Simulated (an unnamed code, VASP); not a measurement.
**Al2O3 (Corundum) in two plane-wave programs**

One calculation is typed for both programs; each brings its own data sets. How far apart do they land? The cell is taken from a series of runs on this material, whose earlier steps may have relaxed, scaled, displaced or heated it; both programs get it as it stands.

Method: plane waves, with VASP 6.6.1 beside it; PBE, in the unnamed code.

## 1. The structure

It takes space group R-3c (No. 167, trigonal). Conventional cell: a = 4.832 Å, b = 4.832 Å, c = 13.191 Å, α = 90.00°, β = 90.00°, γ = 120.00°. Nearest to Al lie 6 O at 1.88 to 2.00 Å. Nearest to O lie 4 Al at 1.88 to 2.00 Å. Farther neighbours and most contacts between anions are not listed.

As a file:

```
Al O
1.0
     2.41595    1.39485    4.39684
    -2.41595    1.39485    4.39684
     0.00000   -2.78970    4.39684
Al O
4 6
Direct
  0.35217 0.35217 0.35217
  0.14783 0.14783 0.14783
  0.64783 0.64783 0.64783
  0.85217 0.85217 0.85217
  0.55607 0.94393 0.25000
  0.25000 0.55607 0.94393
  0.94393 0.25000 0.55607
  0.44393 0.05607 0.75000
  0.75000 0.44393 0.05607
  0.05607 0.75000 0.44393
```

## 2. VASP: G0W0 gap, PBE

Quasiparticle shifts depend on high empty states and on the cores, so they are the hardest test of two PAW sets.

Lines of VASP's logs that name or quote its potential files are left out.

The run reads the wave functions of an earlier VASP run, which isn't shown here.

INCAR

```
SYSTEM = Al2O3
PREC = Accurate
ENCUT = 440
ISMEAR = 0
SIGMA = 0.01
LREAL = .FALSE.
GGA = PE
NBANDS = 344
ALGO = EVGW0
NELMGW = 1
ENCUTGW = 140
NOMEGA = 64
PRECFOCK = Fast
NBANDSGW = 32
LWAVE = .FALSE.
LCHARG = .FALSE.
```

POSCAR

```
Al2O3
1.0
    2.4159537500      1.3948515479      4.3968446667
   -2.4159537500      1.3948515479      4.3968446667
    0.0000000000     -2.7897030958      4.3968446667
Al O
4 6
Direct
    0.3521677644      0.3521677644      0.3521677644
    0.1478322356      0.1478322356      0.1478322356
    0.6478322356      0.6478322356      0.6478322356
    0.8521677644      0.8521677644      0.8521677644
    0.5560707740      0.9439292260      0.2500000000
    0.2500000000      0.5560707740      0.9439292260
    0.9439292260      0.2500000000      0.5560707740
    0.4439292260      0.0560707740      0.7500000000
    0.7500000000      0.4439292260      0.0560707740
    0.0560707740      0.7500000000      0.4439292260
```

KPOINTS

```
Automatic mesh
0
Gamma
4 4 4
0 0 0
```

The projector-augmented-wave data sets are Al_GW and O_GW (PBE family, release 64).

Started as:

```sh
mpirun -np 8 vasp_std
```

Numbers of over 12 decimals in the logs are rounded to 6 here.

Output:

```text
[banner, memory and clock lines left out]
running    8 mpi-ranks, on    1 nodes
 distrk:  each k-point on    8 cores,    1 groups
 distr:  one band on    1 cores,    8 groups

 POSCAR found type information on POSCAR AlO
 POSCAR found :  2 types and      10 ions
|                                                                             |
|           W    W    AA    RRRRR   N    N  II  N    N   GGGG   !!!           |
|           W    W   A  A   R    R  NN   N  II  NN   N  G    G  !!!           |
|           W    W  A    A  R    R  N N  N  II  N N  N  G       !!!           |
|           W WW W  AAAAAA  RRRRR   N  N N  II  N  N N  G  GGG   !            |
|           WW  WW  A    A  R   R   N   NN  II  N   NN  G    G                |
|           W    W  A    A  R    R  N    N  II  N    N   GGGG   !!!           |
|                                                                             |
|     For optimal performance we recommend to set                             |
|       NCORE = 2 up to number-of-cores-per-socket                            |
|     NCORE specifies how many cores store one orbital (NPAR=cpu/NCORE).      |
|     This setting can greatly improve the performance of VASP for DFT.       |
|     The default, NCORE=1 might be grossly inefficient on modern             |
|     multi-core architectures or massively parallel machines. Do your        |
|     Unfortunately you need to use the default for GW and RPA                |
|     calculations (for HF NCORE is supported but not extensively tested      |
|     yet).                                                                   |
|                                                                             |

|                                                                             |
|           W    W    AA    RRRRR   N    N  II  N    N   GGGG   !!!           |
|           W    W   A  A   R    R  NN   N  II  NN   N  G    G  !!!           |
|           W    W  A    A  R    R  N N  N  II  N N  N  G       !!!           |
|           W WW W  AAAAAA  RRRRR   N  N N  II  N  N N  G  GGG   !            |
|           WW  WW  A    A  R   R   N   NN  II  N   NN  G    G                |
|           W    W  A    A  R    R  N    N  II  N    N   GGGG   !!!           |
|                                                                             |
|     The default for ENCUTGWSOFT is different in this version of VASP.       |
|     please manually set ENCUTGWSOFT =140 in the INCAR file.                 |
|                                                                             |

 LDA part: xc-table for (Slater+PW92), standard interpolation
 found WAVECAR, reading the header
 POSCAR, INCAR and KPOINTS ok, starting setup
 FFT: planning ... GRIDC
 FFT: planning ... GRID_SOFT
 FFT: planning ... GRID
 reading WAVECAR
 the WAVECAR file was read successfully
 initial charge from wavefunction

 The Fermi energy was updated, please check that it is located mid-gap
 values below the HOMO (VB) or above the LUMO (CB) will cause erroneous energies
 E-fermi :   7.5233

 calculate exact exchange contribution
 the WAVEDER file was read successfully
energies w=
    0.000    0.000    0.631    0.000    1.260    0.000    1.887    0.000
    2.509    0.000    3.127    0.000    3.737    0.000    4.342    0.000
    4.938    0.000    5.526    0.000    6.106    0.000    6.678    0.000
    7.243    0.000    7.799    0.000    8.349    0.000    8.892    0.000
    9.430    0.000    9.963    0.000   10.491    0.000   11.017    0.000
   11.541    0.000   12.064    0.000   12.587    0.000   13.112    0.000
   13.640    0.000   14.172    0.000   14.709    0.000   15.254    0.000
   15.808    0.000   16.372    0.000   16.949    0.000   17.541    0.000
   18.149    0.000   18.778    0.000   19.429    0.000   20.106    0.000
   20.812    0.000   21.553    0.000   22.331    0.000   23.153    0.000
   24.025    0.000   24.955    0.000   25.950    0.000   27.021    0.000
   28.181    0.000   29.442    0.000   30.824    0.000   32.347    0.000
   34.037    0.000   35.927    0.000   38.060    0.000   40.487    0.000
   43.279    0.000   46.528    0.000   50.358    0.000   54.944    0.000
   60.535    0.000   67.501    0.000   76.414    0.000   88.214    0.000
  104.552    0.000  128.629    0.000  167.568    0.000  241.067    0.000
 responsefunction array rank=     352
 LDA part: xc-table for (Slater+PW92), standard interpolation

 allocating   8 responsefunctions rank=   352
 shmem allocating  64 responsefunctions rank=   352
 response function shared by NCSHMEM nodes    1
 Doing            8  frequencies on each core in blocks of           64
NQ=   1    0.0000    0.0000    0.0000,
|.........|.........|.........|.........|.........|.........|.........|.........
 performed       1269000 updates of chi_q(r,r)
 total number of BLAS operations       1125.97 Gflops
NQ=   2    0.2500    0.0000    0.0000,
|.........|.........|.........|.........|.........|.........|.........|.........
 performed       3528000 updates of chi_q(r,r)
 total number of BLAS operations       3106.80 Gflops
NQ=   3    0.5000    0.0000    0.0000,
|.........|.........|.........|.........|.........|.........|.........|.........
 performed       5237000 updates of chi_q(r,r)
 total number of BLAS operations       4614.28 Gflops
NQ=   4    0.2500    0.2500    0.0000,
|.........|.........|.........|.........|.........|.........|.........|.........
 performed       7496000 updates of chi_q(r,r)
 total number of BLAS operations       6595.12 Gflops
NQ=   5    0.5000    0.2500    0.0000,
|.........|.........|.........|.........|.........|.........|.........|.........
 performed       9888000 updates of chi_q(r,r)
 total number of BLAS operations       8717.15 Gflops
NQ=   6   -0.2500    0.2500    0.0000,
|.........|.........|.........|.........|.........|.........|.........|.........
 performed      12147000 updates of chi_q(r,r)
 total number of BLAS operations      10721.99 Gflops
NQ=   7    0.5000    0.5000    0.0000,
|.........|.........|.........|.........|.........|.........|.........|.........
 performed      13856000 updates of chi_q(r,r)
 total number of BLAS operations      12211.37 Gflops
NQ=   8    0.2500    0.2500    0.2500,
|.........|.........|.........|.........|.........|.........|.........|.........
 performed      15323000 updates of chi_q(r,r)
 total number of BLAS operations      13552.49 Gflops
NQ=   9    0.5000    0.2500    0.2500,
|.........|.........|.........|.........|.........|.........|.........|.........
 performed      17582000 updates of chi_q(r,r)
 total number of BLAS operations      15742.02 Gflops
NQ=  10   -0.2500    0.2500    0.2500,
|.........|.........|.........|.........|.........|.........|.........|.........
 performed      19841000 updates of chi_q(r,r)
 total number of BLAS operations      17746.87 Gflops
NQ=  11    0.5000    0.5000    0.2500,
|.........|.........|.........|.........|.........|.........|.........|.........
 performed      22100000 updates of chi_q(r,r)
 total number of BLAS operations      19836.89 Gflops
NQ=  12   -0.2500    0.5000    0.2500,
|.........|.........|.........|.........|.........|.........|.........|.........
 performed      24359000 updates of chi_q(r,r)
 total number of BLAS operations      21878.02 Gflops
NQ=  13    0.5000    0.5000    0.5000,
|.........|.........|.........|.........|.........|.........|.........|.........
 performed      25628000 updates of chi_q(r,r)
 total number of BLAS operations      23079.60 Gflops
 resolving degeneracies of screened two electron integrals

 calculate QP shifts <psi_nk| G(iteration)W_0 |psi_nk>: iteration 1
 entering main loop
```

OUTCAR, selected parts (step 2):

```text
ion  position               nearest neighbor table
   1  0.352  0.352  0.352-   9 1.88   8 1.88  10 1.88   7 2.00   6 2.00   5 2.00
   2  0.148  0.148  0.148-  10 1.88   8 1.88   9 1.88   7 2.00   6 2.00   5 2.00
   3  0.648  0.648  0.648-   6 1.88   5 1.88   7 1.88   9 2.00  10 2.00   8 2.00
   4  0.852  0.852  0.852-   7 1.88   5 1.88   6 1.88   9 2.00  10 2.00   8 2.00
   5  0.556  0.944  0.250-   3 1.88   4 1.88   1 2.00   2 2.00
   6  0.250  0.556  0.944-   3 1.88   4 1.88   1 2.00   2 2.00
   7  0.944  0.250  0.556-   4 1.88   3 1.88   1 2.00   2 2.00
   8  0.444  0.056  0.750-   1 1.88   2 1.88   3 2.00   4 2.00
   9  0.750  0.444  0.056-   1 1.88   2 1.88   3 2.00   4 2.00
  10  0.056  0.750  0.444-   2 1.88   1 1.88   3 2.00   4 2.00

  LATTYP: Found a trigonal (rhomboedric) cell.
 ALAT       =     5.2071764312
 COS(alpha) =     0.5694707703

 Subroutine GETGRP returns: Found 12 space group operations
 (whereof  6 operations were pure point group operations)

The static configuration has the point symmetry S_6 .
 The point group associated with its full space group is D_3d.

 Found     13 irreducible k-points:

   k-points           NKPTS =     13   k-points in BZ     NKDIM =     64   number of bands    NBANDS=    344

   dimension x,y,z NGX =    36 NGY =   36 NGZ =   36
   dimension x,y,z NGXF=    72 NGYF=   72 NGZF=   72

   ENCUT  =  440.0 eV  32.34 Ry    5.69 a.u.   8.91  8.91  8.91*2*pi/ulx,y,z

   NELECT =      48.0000    total number of electrons

  energy-cutoff  :      440.00
  volume of cell :       88.90
      direct lattice vectors                 reciprocal lattice vectors
     2.415953750  1.394851548  4.396844667     0.206957604  0.119487029  0.075811942
    -2.415953750  1.394851548  4.396844667    -0.206957604  0.119487029  0.075811942
     0.000000000 -2.789703096  4.396844667     0.000000000 -0.238974057  0.075811942

 k-points in reciprocal lattice and weights: Automatic mesh
   0.00000000  0.00000000  0.00000000       0.016
   0.25000000  0.00000000  0.00000000       0.094
   0.50000000  0.00000000  0.00000000       0.047
   0.25000000  0.25000000  0.00000000       0.094
   0.50000000  0.25000000  0.00000000       0.188
  -0.25000000  0.25000000  0.00000000       0.094
   0.50000000  0.50000000  0.00000000       0.047
   0.25000000  0.25000000  0.25000000       0.031
   0.50000000  0.25000000  0.25000000       0.094
  -0.25000000  0.25000000  0.25000000       0.094
   0.50000000  0.50000000  0.25000000       0.094
  -0.25000000  0.50000000  0.25000000       0.094
   0.50000000  0.50000000  0.50000000       0.016

 E-fermi :   7.5233

 QP shifts <psi_nk| G(iteration)W_0 |psi_nk>: iteration 1
 for sc-GW calculations column KS-energies equals QP-energies in previous step
 and V_xc(KS)=  KS-energies - (<T + V_ion + V_H > + <T+V_H+V_ion>^1  + <V_x>^1)
 k-point   1 :       0.0000    0.0000    0.0000
  band No.  KS-energies  QP-energies   sigma(KS)   V_xc(KS)     V^pw_x(r,r')   Z            occupation Imag(sigma)
    ...
     21       4.2548       2.8961     -21.0791     -19.3684     -25.2704       0.7943       2.0000       0.0702
     22       4.6637       3.4352     -21.6051     -20.0690     -25.6119       0.7998       2.0000       0.0656
     23       4.6637       3.4352     -21.6051     -20.0690     -25.6119       0.7998       2.0000       0.0656
     24       4.6867       3.4831     -21.4954     -19.9911     -25.4467       0.8001       2.0000       0.0649
     25      10.3598      11.6430     -12.1026     -13.6230      -8.5346       0.8440       0.0000      -0.0469
     26      13.4866      14.7192      -9.9605     -11.4136      -5.8577       0.8483       0.0000      -0.0589
     27      14.8763      16.6037     -10.8480     -12.9118      -6.6694       0.8370       0.0000      -0.0599
     28      15.8284      17.3162     -10.5033     -12.2770      -6.0851       0.8388       0.0000      -0.0662
    ...

 k-point   2 :       0.2500    0.0000    0.0000
  band No.  KS-energies  QP-energies   sigma(KS)   V_xc(KS)     V^pw_x(r,r')   Z            occupation Imag(sigma)
    ...
     21       3.9910       2.6084     -20.9024     -19.1626     -25.0639       0.7947       2.0000       0.0706
     22       4.2853       2.9625     -21.0990     -19.4373     -25.1971       0.7960       2.0000       0.0685
     23       4.5678       3.3029     -21.4317     -19.8473     -25.4814       0.7984       2.0000       0.0667
     24       4.5980       3.3528     -21.4197     -19.8602     -25.4465       0.7985       2.0000       0.0664
     25      11.6258      13.0610     -12.9536     -14.6688      -9.3998       0.8367       0.0000      -0.0488
     26      14.2626      15.8272     -10.7730     -12.6346      -6.6584       0.8405       0.0000      -0.0585
     27      14.4301      15.8612     -10.7927     -12.4986      -6.6666       0.8389       0.0000      -0.0614
     28      15.1100      16.5694     -11.0079     -12.7578      -6.8657       0.8340       0.0000      -0.0634
    ...

 k-point   3 :       0.5000    0.0000    0.0000
  band No.  KS-energies  QP-energies   sigma(KS)   V_xc(KS)     V^pw_x(r,r')   Z            occupation Imag(sigma)
    ...
     21       3.8605       2.4365     -20.6983     -18.9052     -24.8689       0.7941       2.0000       0.0711
     22       3.8605       2.4365     -20.6983     -18.9052     -24.8689       0.7941       2.0000       0.0711
     23       4.4560       3.1545     -21.2120     -19.5787     -25.3049       0.7968       2.0000       0.0680
     24       4.4560       3.1545     -21.2120     -19.5787     -25.3049       0.7968       2.0000       0.0680
     25      13.6528      15.2838     -12.8644     -14.8299      -8.9347       0.8298       0.0000      -0.0580
     26      13.6528      15.2838     -12.8644     -14.8299      -8.9347       0.8298       0.0000      -0.0580
     27      13.9051      15.2951     -10.2669     -11.9129      -6.1753       0.8445       0.0000      -0.0582
     28      13.9051      15.2951     -10.2669     -11.9129      -6.1753       0.8445       0.0000      -0.0582
    ...

 k-point   4 :       0.2500    0.2500    0.0000
  band No.  KS-energies  QP-energies   sigma(KS)   V_xc(KS)     V^pw_x(r,r')   Z            occupation Imag(sigma)
    ...
     21       3.7924       2.4422     -20.9263     -19.2330     -24.9452       0.7973       2.0000       0.0680
     22       4.1562       2.7833     -20.9148     -19.1858     -25.0839       0.7941       2.0000       0.0703
     23       4.4463       3.1774     -21.2531     -19.6639     -25.2571       0.7985       2.0000       0.0664
     24       4.5530       3.2857     -21.4236     -19.8358     -25.4711       0.7981       2.0000       0.0667
     25      11.8911      13.3550     -13.0209     -14.7744      -9.4390       0.8348       0.0000      -0.0495
     26      14.3289      15.8999     -10.8143     -12.6849      -6.6890       0.8398       0.0000      -0.0588
     27      14.4631      15.8890     -10.9084     -12.6108      -6.7892       0.8376       0.0000      -0.0618
     28      15.0798      16.5205     -10.6367     -12.3566      -6.4558       0.8376       0.0000      -0.0628
    ...

[... 4 further parts left out ...]
```

[end of part 1 of 2]

[Lines on the potential files, build, host, timing and source positions are cut from VASP's logs without a mark.]

[Logs are printed without paths, hosts, clocks, repeated set-up lines and the standing remarks that a program may print on its own settings, such as how far it seeks lower states.]

[Hosts, paths, dates, database ids (printed as entryN), source tags and the programs' standing remarks are cut or masked in the printed files.]

[VASP runs that did not converge can be left out without a line of their own.]
